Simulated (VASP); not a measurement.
# MoWSe4 (P-6m2) in VASP: single point with LDA

Aim: the single point of MoWSe4 with LDA.

Everything below comes from runs of VASP 6.6.1. Logs are shortened: lines on timing, memory, paths and dates and some standing lists are left out, and cuts for length are marked.

### Step 1. The cell of the first run

Symmetry: P-6m2, No. 187, hexagonal system. Conventional cell: a = 3.278 Å, b = 3.278 Å, c = 12.765 Å, α = 90.00°, β = 90.00°, γ = 120.00°. Within 3.3 Å of Mo (site symmetry -6m2) lie 6 Se at 2.53 Å and 6 Mo at 3.28 Å. W (site symmetry -6m2) has 6 Se at 2.53 Å and 6 W at 3.28 Å within 3.3 Å. Within 3.4 Å of Se (site symmetry 3m) lie 3 W at 2.53 Å and 7 Se at 3.28 to 3.37 Å. Within 3.4 Å of Se (site symmetry 3m) lie 3 Mo at 2.53 Å and 7 Se at 3.28 to 3.35 Å.

### Step 2. Single point, LDA

Contents of INCAR:

```
  PREC = Accurate
  ENCUT = 520
  EDIFF = 1E-6
  ISMEAR = 0
  SIGMA = 0.02
  LREAL = False
  LASPH = True
  NELM = 60
  ALGO = Normal
  ISIF = 2
  LWAVE = False
  LCHARG = False
  NBANDS = 35
```

Contents of KPOINTS:

```
Automatic mesh
0
Gamma
  9 9 2
```

Contents of POSCAR:

```
MoWSe4
1.0
    3.2777822427      0.0000000000      0.0000000000
   -1.6388911213      2.8386426903      0.0000000000
    0.0000000000      0.0000000000     12.7646430497
Mo W Se
1 1 4
Direct
    0.0000000000      0.0000000000      0.5000000000
    0.3333333333      0.6666666667      0.0000000000
    0.0000000000      0.0000000000      0.1320319427
    0.3333333333      0.6666666667      0.3688787007
    0.3333333333      0.6666666667      0.6311212993
    0.0000000000      0.0000000000      0.8679680573
```

Potentials or basis: VASP PAW LDA potentials, release 64 (Mo_sv, W_sv, Se).

On the command line:

```bash
cat potpaw_LDA.64/Mo_sv/POTCAR potpaw_LDA.64/W_sv/POTCAR potpaw_LDA.64/Se/POTCAR > POTCAR
mpirun -np 1 vasp_std > vasp.out
```

OUTCAR:

```text
PREC = Accurate
   ENCUT = 520
   EDIFF = 1E-6
   ISMEAR = 0
   LREAL = False
   LASPH = True
   NELM = 60
   ISIF = 2

 ion  position               nearest neighbor table
   1  0.000  0.000  0.500-   4 2.53   5 2.53   4 2.53   5 2.53   4 2.53   5 2.53
   2  0.333  0.667  0.000-   3 2.53   6 2.53   3 2.53   6 2.53   3 2.53   6 2.53
   3  0.000  0.000  0.132-   2 2.53   2 2.53   2 2.53
   4  0.333  0.667  0.369-   1 2.53   1 2.53   1 2.53
   5  0.333  0.667  0.631-   1 2.53   1 2.53   1 2.53
   6  0.000  0.000  0.868-   2 2.53   2 2.53   2 2.53

  LATTYP: Found a hexagonal cell.
 ALAT       =     3.2777822427
 C/A-ratio  =     3.8942925748

  Lattice vectors:

 A1 = (   3.2777822427,   0.0000000000,   0.0000000000)
 A2 = (  -1.6388911213,   2.8386426903,   0.0000000000)
 A3 = (   0.0000000000,   0.0000000000,  12.7646430497)

Analysis of symmetry for initial positions (statically):
=====================================================================
 Subroutine PRICEL returns:
 Original cell was already a primitive cell.

 Routine SETGRP: Setting up the symmetry group for a
 hexagonal supercell.

 Subroutine GETGRP returns: Found 12 space group operations
 (whereof 12 operations were pure point group operations)
 out of a pool of 24 trial point group operations.

The static configuration has the point symmetry D_3h.

Analysis of symmetry for dynamics (positions and initial velocities):
=====================================================================
 Subroutine PRICEL returns:
 Original cell was already a primitive cell.

 Routine SETGRP: Setting up the symmetry group for a
 hexagonal supercell.

 Subroutine GETGRP returns: Found 12 space group operations
 (whereof 12 operations were pure point group operations)
 out of a pool of 24 trial point group operations.

The dynamic configuration has the point symmetry D_3h.

 Subroutine INISYM returns: Found 12 space group operations
 (whereof 12 operations are pure point group operations),
 and found     1 'primitive' translations

----------------------------------------------------------------------------------------

                                     Primitive cell

  volume of cell :     118.7680

[... 94 lines left out ...]
   NELM   =     60;   NELMIN=  2; NELMDL= -5     # of ELM steps
   EDIFF  = 0.1E-05   stopping-criterion for ELM
   LREAL  =      F    real-space projection
   EDIFFG = 0.1E-04   stopping-criterion for IOM
   NSW    =      0    number of steps for IOM
   IBRION =     -1    ionic relax: 0-MD 1-quasi-New 2-CG
   NFREE  =      0    steps in history (QN), initial steepest desc. (CG)
   ISIF   =      2    stress and relaxation
   ISYM   =      2    0-nonsym 1-usesym 2-fastsym
   POTIM  = 0.5000    time-step for ionic-motion
   TEBEG  =    0.0;   TEEND  =   0.0 temperature during run
   PSTRESS=    0.0 pullay stress
   NELECT =      52.0000    total number of electrons
   NUPDOWN=      -1.0000    fix difference up-down
   EMIN   =  10.00;   EMAX   =-10.00  energy-range for DOS
   EFERMI =   0.00;   METHOD = LEGACY
   ISMEAR =     0;   SIGMA  =   0.02  broadening in eV -4-tet -1-fermi 0-gaus
   EFERMI_NEDOS =   21; number of points for ismear=-14 and -15
   IALGO  =     38    algorithm
   IMIX   =      4    mixing-type and parameters
     AMIX     =   0.40;   BMIX     =  1.00
     AMIX_MAG =   1.60;   BMIX_MAG =  1.00
  volume/ion in A,a.u.               =      19.79       133.58
  Fermi-wavevector in a.u.,A,eV,Ry     =   1.243110  2.349137 21.025377  1.545322
  Thomas-Fermi vector in A             =   2.377435
   LORBIT       =      0    0 simple, 1 ext, 2 COOP (PROOUT), +10 PAW based schemes
   GGA     = CA    functional components
   LHFCALC =     F    Hartree Fock is set to
   AEXX    =    0.0000 exact exchange contribution
   IVDW    =     0    specifies the selected vdW correction
   LEPSILON=     F    determine dielectric tensor
   LRPA    =     F    only Hartree local field effects (RPA)
 non-spin polarized calculation
 Gauss-broadening in eV      SIGMA  =   0.02
  energy-cutoff  :      520.00
  volume of cell :      118.77
 maximum number of plane-waves:      3240
   NGX = 13   NGY = 13   NGZ = 47

 number of electron      51.9999996 magnetization

 Free energy of the ion-electron system (eV)
  ---------------------------------------------------
  ext. energy  EPLUGINS =         0.00000000
  ---------------------------------------------------
  free energy    TOTEN  =       -46.85268330 eV

  energy without entropy =      -46.85268330  energy(sigma->0) =      -46.85268330

 E-fermi :   6.8265     XC(G=0): -11.1125

 val. band max:        6.6092677516   @ k =   0.0000   0.0000   0.0000
 cond. band min:       7.4610695610   @ k =   0.2222   0.1111   0.0000
 fundamental gap:      0.8518018095
 Fermi energy:         6.8264529386

 k-point     1 :       0.0000    0.0000    0.0000
  band No.  band energies     occupation
      1     -67.2450      2.00000
      2     -54.2941      2.00000
      3     -31.7600      2.00000
      4     -31.6078      2.00000
      5     -31.6078      2.00000
      6     -28.6610      2.00000
[... 901 lines left out ...]
     34      11.0543      0.00000
     35      12.7181      0.00000

------------------------ aborting loop because EDIFF is reached ----------------------------------------

  FORCE on cell =-STRESS in cart. coord.  units (eV):
  Direction    XX          YY          ZZ          XY          YZ          ZX
  --------------------------------------------------------------------------------------
  -------------------------------------------------------------------------------------
  Total       -2.2323577     -2.2323577     -2.5631115     -0.0000000      0.0000000      0.0000000
  in kB      -30.1144450    -30.1144450    -34.5763044     -0.0000000      0.0000000      0.0000000
  external PRESSURE =     -31.6017315 kB  Pullay stress =       0.0000000 kB

 VOLUME and BASIS-vectors are now :
 -----------------------------------------------------------------------------
  energy-cutoff  :      520.00
  volume of cell :      118.77
      direct lattice vectors                 reciprocal lattice vectors
     3.277782243  0.000000000  0.000000000     0.305084330  0.176140520  0.000000000
    -1.638891121  2.838642690  0.000000000     0.000000000  0.352281040  0.000000000
     0.000000000  0.000000000 12.764643050     0.000000000  0.000000000  0.078341399

 POSITION                                       TOTAL-FORCE (eV/Angst)
 -----------------------------------------------------------------------------------
      0.00000      0.00000      6.38232         0.000000      0.000000      0.000000
     -0.00000      1.89243      0.00000        -0.000000      0.000000      0.000000
      0.00000      0.00000      1.68534         0.000000      0.000000     -0.414164
     -0.00000      1.89243      4.70860         0.000000     -0.000000      0.386305
     -0.00000      1.89243      8.05604         0.000000     -0.000000     -0.386305
      0.00000      0.00000     11.07930         0.000000     -0.000000      0.414164
 -----------------------------------------------------------------------------------
    total drift:                                0.000000     -0.000000     -0.000000

  FREE ENERGIE OF THE ION-ELECTRON SYSTEM (eV)
  ---------------------------------------------------
  free  energy   TOTEN  =       -46.8526833016 eV

  energy  without entropy=      -46.8526833016  energy(sigma->0) =      -46.85268330
```

It took 2.1 min on 1 thread of Intel Xeon 8259CL, shared host; peak memory 0.25 GiB.

Results:

- Free energy: -46.8527 eV
- Pressure: -3.2 GPa
- Largest force: 0.414 eV/Å
- Band gap on the k mesh: 0.85 eV (least direct gap 1.34 eV)

Forces in eV/Å, atoms in the order of the input:
```
Mo   0.000  0.000  0.000
W    0.000  0.000  0.000
Se   0.000  0.000 -0.414
Se   0.000  0.000  0.386
Se   0.000  0.000 -0.386
Se   0.000  0.000  0.414
```

Caveat: the cell stands under tension; spin-orbit coupling is left out, which moves the levels of the heavy elements. A k mesh can miss the band edges.
